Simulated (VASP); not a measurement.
# AlOs (Pm-3m) in VASP: single point with PBEsol

Aim: the single point of AlOs with PBEsol.

All numbers are computed with VASP 6.6.1; they aren't measurements. Logs are shortened: lines on timing, memory, paths and dates and some standing lists are left out, and cuts for length are marked.

## Step 1: The cell of the first run

It takes space group Pm-3m (No. 221, cubic). The conventional cell has a = 2.998 Å, b = 2.998 Å, c = 2.998 Å, α = 90.00°, β = 90.00°, γ = 90.00°. Al (site symmetry m-3m) has 8 Os at 2.60 Å and 6 Al at 3.00 Å within 3.4 Å. Os (site symmetry m-3m) has 8 Al at 2.60 Å and 6 Os at 3.00 Å within 3.4 Å.

## Step 2: Single point, PBEsol

Contents of INCAR:

```
SYSTEM = AlOs
PREC = Accurate
ENCUT = 600
EDIFF = 1E-6
ISMEAR = 1
SIGMA = 0.05
LREAL = .FALSE.
LASPH = .TRUE.
NELM = 120
ALGO = Normal
ISIF = 2
LWAVE = .FALSE.
LCHARG = .FALSE.
GGA = PS
NBANDS = 12
GGA_COMPAT = .FALSE.
```

Contents of KPOINTS:

```
Automatic mesh
0
G
  9 9 9
  0 0 0
```

Contents of POSCAR:

```
AlOs
1.0
    2.9979120000      0.0000000000      0.0000000000
    0.0000000000      2.9979120000      0.0000000000
    0.0000000000      0.0000000000      2.9979120000
Al Os
1 1
Direct
    0.0000000000      0.0000000000      0.0000000000
    0.5000000000      0.5000000000      0.5000000000
```

Potentials or basis: VASP PAW PBE potentials, release 64 (Al, Os).

The run is started by

```
> cat potpaw_PBE.64/Al/POTCAR potpaw_PBE.64/Os/POTCAR > POTCAR
> mpirun -np 1 vasp_std > vasp.out
```

OUTCAR:

```text
SYSTEM = AlOs
   PREC = Accurate
   ENCUT = 600
   EDIFF = 1E-6
   ISMEAR = 1
   LREAL = .FALSE.
   LASPH = .TRUE.
   NELM = 120
   ISIF = 2
   GGA = PS

 ion  position               nearest neighbor table
   1  0.000  0.000  0.000-   2 2.60   2 2.60   2 2.60   2 2.60   2 2.60   2 2.60   2 2.60   2 2.60

   2  0.500  0.500  0.500-   1 2.60   1 2.60   1 2.60   1 2.60   1 2.60   1 2.60   1 2.60   1 2.60

  LATTYP: Found a simple cubic cell.
 ALAT       =     2.9979120000

  Lattice vectors:

 A1 = (   2.9979120000,   0.0000000000,   0.0000000000)
 A2 = (   0.0000000000,   2.9979120000,   0.0000000000)
 A3 = (   0.0000000000,   0.0000000000,   2.9979120000)

Analysis of symmetry for initial positions (statically):
=====================================================================
 Subroutine PRICEL returns:
 Original cell was already a primitive cell.

 Routine SETGRP: Setting up the symmetry group for a
 simple cubic supercell.

 Subroutine GETGRP returns: Found 48 space group operations
 (whereof 48 operations were pure point group operations)
 out of a pool of 48 trial point group operations.

The static configuration has the point symmetry O_h .

Analysis of symmetry for dynamics (positions and initial velocities):
=====================================================================
 Subroutine PRICEL returns:
 Original cell was already a primitive cell.

 Routine SETGRP: Setting up the symmetry group for a
 simple cubic supercell.

 Subroutine GETGRP returns: Found 48 space group operations
 (whereof 48 operations were pure point group operations)
 out of a pool of 48 trial point group operations.

The dynamic configuration has the point symmetry O_h .

 Subroutine INISYM returns: Found 48 space group operations
 (whereof 48 operations are pure point group operations),
 and found     1 'primitive' translations

----------------------------------------------------------------------------------------

                                     Primitive cell

  volume of cell :      26.9437

  direct lattice vectors                    reciprocal lattice vectors
     2.997912000  0.000000000  0.000000000     0.333565495  0.000000000  0.000000000
     0.000000000  2.997912000  0.000000000     0.000000000  0.333565495  0.000000000
     0.000000000  0.000000000  2.997912000     0.000000000  0.000000000  0.333565495

  length of vectors
     2.997912000  2.997912000  2.997912000     0.333565495  0.333565495  0.333565495

  position of ions in fractional coordinates (direct lattice)
     0.000000000  0.000000000  0.000000000
     0.500000000  0.500000000  0.500000000

  ion indices of the primitive-cell ions
   primitive index   ion index
                 1           1
                 2           2

----------------------------------------------------------------------------------------

 KPOINTS: Automatic mesh

Automatic generation of k-mesh.
 Grid dimensions read from file:
 generate k-points for:    9    9    9

 Generating k-lattice:

  Cartesian coordinates                     Fractional coordinates (reciprocal lattice)
     0.037062833  0.000000000  0.000000000     0.111111111  0.000000000  0.000000000
     0.000000000  0.037062833  0.000000000     0.000000000  0.111111111  0.000000000
     0.000000000  0.000000000  0.037062833     0.000000000  0.000000000  0.111111111

  Length of vectors
     0.037062833  0.037062833  0.037062833

  Shift w.r.t. Gamma in fractional coordinates (k-lattice)
     0.000000000  0.000000000  0.000000000

 Subroutine IBZKPT returns following result:
 ===========================================

 Found     35 irreducible k-points:

 Following reciprocal coordinates:
            Coordinates               Weight
  0.000000  0.000000  0.000000      1.000000
  0.111111  0.000000  0.000000      6.000000
  0.222222  0.000000  0.000000      6.000000
  0.333333  0.000000  0.000000      6.000000
  0.444444  0.000000  0.000000      6.000000
  0.111111  0.111111  0.000000     12.000000
[... 16 lines left out ...]
  0.333333  0.333333  0.111111     24.000000
  0.444444  0.333333  0.111111     48.000000
 [... further k-points ...]
   k-points           NKPTS =     35   k-points in BZ     NKDIM =     35   number of bands    NBANDS=     12
   number of dos      NEDOS =    301   number of ions     NIONS =      2
   total plane-waves  NPLWV =  13824
   dimension x,y,z NGX =    24 NGY =   24 NGZ =   24
   dimension x,y,z NGXF=    48 NGYF=   48 NGZF=   48
   ions per type =               1   1
   NGX,Y,Z   is equivalent  to a cutoff of  13.31, 13.31, 13.31 a.u.
   NGXF,Y,Z  is equivalent  to a cutoff of  26.62, 26.62, 26.62 a.u.
 SYSTEM =  AlOs
   PREC   = accura    normal or accurate (medium, high low for compatibility)
   ISTART =      0    job   : 0-new  1-cont  2-samecut
   ICHARG =      2    charge: 1-file 2-atom 10-const
   ISPIN  =      1    spin polarized calculation?
   LNONCOLLINEAR =      F non collinear calculations
   LSORBIT =      F    spin-orbit coupling
   LASPH  =      T    aspherical Exc in radial PAW
   ENCUT  =  600.0 eV  44.10 Ry    6.64 a.u.   5.99  5.99  5.99*2*pi/ulx,y,z
   NELM   =    120;   NELMIN=  2; NELMDL= -5     # of ELM steps
   EDIFF  = 0.1E-05   stopping-criterion for ELM
   LREAL  =      F    real-space projection
   EDIFFG = 0.1E-04   stopping-criterion for IOM
   NSW    =      0    number of steps for IOM
   IBRION =     -1    ionic relax: 0-MD 1-quasi-New 2-CG
   NFREE  =      0    steps in history (QN), initial steepest desc. (CG)
   ISIF   =      2    stress and relaxation
   ISYM   =      2    0-nonsym 1-usesym 2-fastsym
   POTIM  = 0.5000    time-step for ionic-motion
   TEBEG  =    0.0;   TEEND  =   0.0 temperature during run
   PSTRESS=    0.0 pullay stress
   NELECT =      11.0000    total number of electrons
   NUPDOWN=      -1.0000    fix difference up-down
   EMIN   =  10.00;   EMAX   =-10.00  energy-range for DOS
   EFERMI =   0.00;   METHOD = LEGACY
   ISMEAR =     1;   SIGMA  =   0.05  broadening in eV -4-tet -1-fermi 0-gaus
   EFERMI_NEDOS =   21; number of points for ismear=-14 and -15
   IALGO  =     38    algorithm
   IMIX   =      4    mixing-type and parameters
     AMIX     =   0.40;   BMIX     =  1.00
     AMIX_MAG =   1.60;   BMIX_MAG =  1.00
  volume/ion in A,a.u.               =      13.47        90.91
  Fermi-wavevector in a.u.,A,eV,Ry     =   1.214470  2.295016 20.067746  1.474938
  Thomas-Fermi vector in A             =   2.349889
   LORBIT       =      0    0 simple, 1 ext, 2 COOP (PROOUT), +10 PAW based schemes
   GGA     = PS    functional components
   LHFCALC =     F    Hartree Fock is set to
   AEXX    =    0.0000 exact exchange contribution
   IVDW    =     0    specifies the selected vdW correction
   LEPSILON=     F    determine dielectric tensor
   LRPA    =     F    only Hartree local field effects (RPA)
 non-spin polarized calculation
 Methfessel and Paxton  Order N= 1 SIGMA  =   0.05
  energy-cutoff  :      600.00
  volume of cell :       26.94
 maximum number of plane-waves:       922
 NGX is ok and might be reduce to    24
   NGX = 11   NGY = 11   NGZ = 11

 number of electron      11.0000001 magnetization

 Free energy of the ion-electron system (eV)
  ---------------------------------------------------
  ext. energy  EPLUGINS =         0.00000000
  ---------------------------------------------------
  free energy    TOTEN  =       -17.10792226 eV

  energy without entropy =      -17.10727040  energy(sigma->0) =      -17.10770497

 E-fermi :   8.8472     XC(G=0): -12.7159

 val. band max:        8.8211610139   @ k =   0.4444   0.2222   0.2222
 cond. band min:       8.8481276277   @ k =   0.1111   0.1111   0.0000
 fundamental gap:      0.0269666138
 Fermi energy:         8.8472497915

 k-point     1 :       0.0000    0.0000    0.0000
  band No.  band energies     occupation
      1      -2.0426      2.00000
      2       4.6940      2.00000
      3       4.6940      2.00000
      4       9.2895     -0.00000
      5       9.2895     -0.00000
      6       9.2895     -0.00000
      7      14.5094      0.00000
      8      14.5094      0.00000
      9      14.5094      0.00000
     10      20.4370      0.00000
     11      20.4370      0.00000
     12      22.0995      0.00000

 k-point     2 :       0.1111    0.0000    0.0000
  band No.  band energies     occupation
      1      -1.7902      2.00000
      2       4.7844      2.00000
      3       4.7852      2.00000
      4       8.9059     -0.07001
      5       8.9059     -0.07001
      6       9.3274     -0.00000
      7      13.5236      0.00000
      8      15.0610      0.00000
      9      15.0610      0.00000
     10      19.7097      0.00000
     11      20.9450      0.00000
     12      23.1339      0.00000

 k-point     3 :       0.2222    0.0000    0.0000
  band No.  band energies     occupation
      1      -1.0646      2.00000
      2       4.8547      2.00000
      3       5.0304      2.00000
      4       8.1412      2.00000
      5       8.1412      2.00000
      6       9.4254     -0.00000
      7      12.0093      0.00000
      8      16.3269      0.00000
      9      16.3269      0.00000
     10      18.2365      0.00000
     11      21.3565      0.00000
     12      25.9342      0.00000
[... 286 lines left out ...]
 k-point    23 :       0.3333    0.3333    0.1111
  band No.  band energies     occupation
      1       1.8255      2.00000
      2       4.3587      2.00000
      3       5.9436      2.00000
      4       6.7824      2.00000
      5       7.7096      2.00000
      6       8.0101      2.00000
      7      12.2557      0.00000
      8      14.1759      0.00000
      9      17.5312      0.00000
     10      18.2685      0.00000
     11      22.1912      0.00000
     12      23.3333      0.00000

 k-point    24 :       0.4444    0.3333    0.1111
  band No.  band energies     occupation
      1       2.4254      2.00000
      2       4.0862      2.00000
      3       5.9466      2.00000
      4       6.5930      2.00000
      5       7.9794      2.00000
      6       8.3956      2.00000
      7      11.5722      0.00000
      8      14.4691      0.00000
      9      16.4314      0.00000
     10      18.5716      0.00000
     11      21.9794      0.00000
     12      22.2769      0.00000

 [... further k-points ...]

------------------------ aborting loop because EDIFF is reached ----------------------------------------

  FORCE on cell =-STRESS in cart. coord.  units (eV):
  Direction    XX          YY          ZZ          XY          YZ          ZX
  --------------------------------------------------------------------------------------
  -------------------------------------------------------------------------------------
  Total       -0.1732907     -0.1732907     -0.1732907     -0.0000000      0.0000000     -0.0000000
  in kB      -10.3045511    -10.3045511    -10.3045511     -0.0000000      0.0000000     -0.0000000
  external PRESSURE =     -10.3045511 kB  Pullay stress =       0.0000000 kB

 VOLUME and BASIS-vectors are now :
 -----------------------------------------------------------------------------
  energy-cutoff  :      600.00
  volume of cell :       26.94
      direct lattice vectors                 reciprocal lattice vectors
     2.997912000  0.000000000  0.000000000     0.333565495  0.000000000  0.000000000
     0.000000000  2.997912000  0.000000000     0.000000000  0.333565495  0.000000000
     0.000000000  0.000000000  2.997912000     0.000000000  0.000000000  0.333565495

 POSITION                                       TOTAL-FORCE (eV/Angst)
 -----------------------------------------------------------------------------------
      0.00000      0.00000      0.00000         0.000000      0.000000      0.000000
      1.49896      1.49896      1.49896         0.000000      0.000000      0.000000
 -----------------------------------------------------------------------------------
    total drift:                                0.000000     -0.000000     -0.000000

  FREE ENERGIE OF THE ION-ELECTRON SYSTEM (eV)
  ---------------------------------------------------
  free  energy   TOTEN  =       -17.1079222634 eV

  energy  without entropy=      -17.1072703973  energy(sigma->0) =      -17.10770497
```

It took 5.9 s on 1 thread of Intel Xeon 8259CL, shared host; peak memory 0.15 GiB.

What came out:

| Property | Result |
| --- | --- |
| Free energy | -17.1079 eV |
| Pressure | -1.0 GPa |
| Band gap on the k mesh | zero (an odd number of electrons rules out a gap without spin polarisation) |

Levels at points of the mesh, in eV from the Fermi level:
```tsv
k point	band 2	band 3	band 4	band 5	band 6	band 7	band 8	band 9	band 10	band 11
(0.00, 0.00, 0.00)	-4.15	-4.15	0.44	0.44	0.44	5.66	5.66	5.66	11.59	11.59
```

Caveat: the PAW data sets were made with another functional, which shifts forces and pressure a little; spin-orbit coupling is left out, which moves the levels of the heavy elements.

The gap in the log of VASP goes by the Fermi energy; the results here count the filled bands.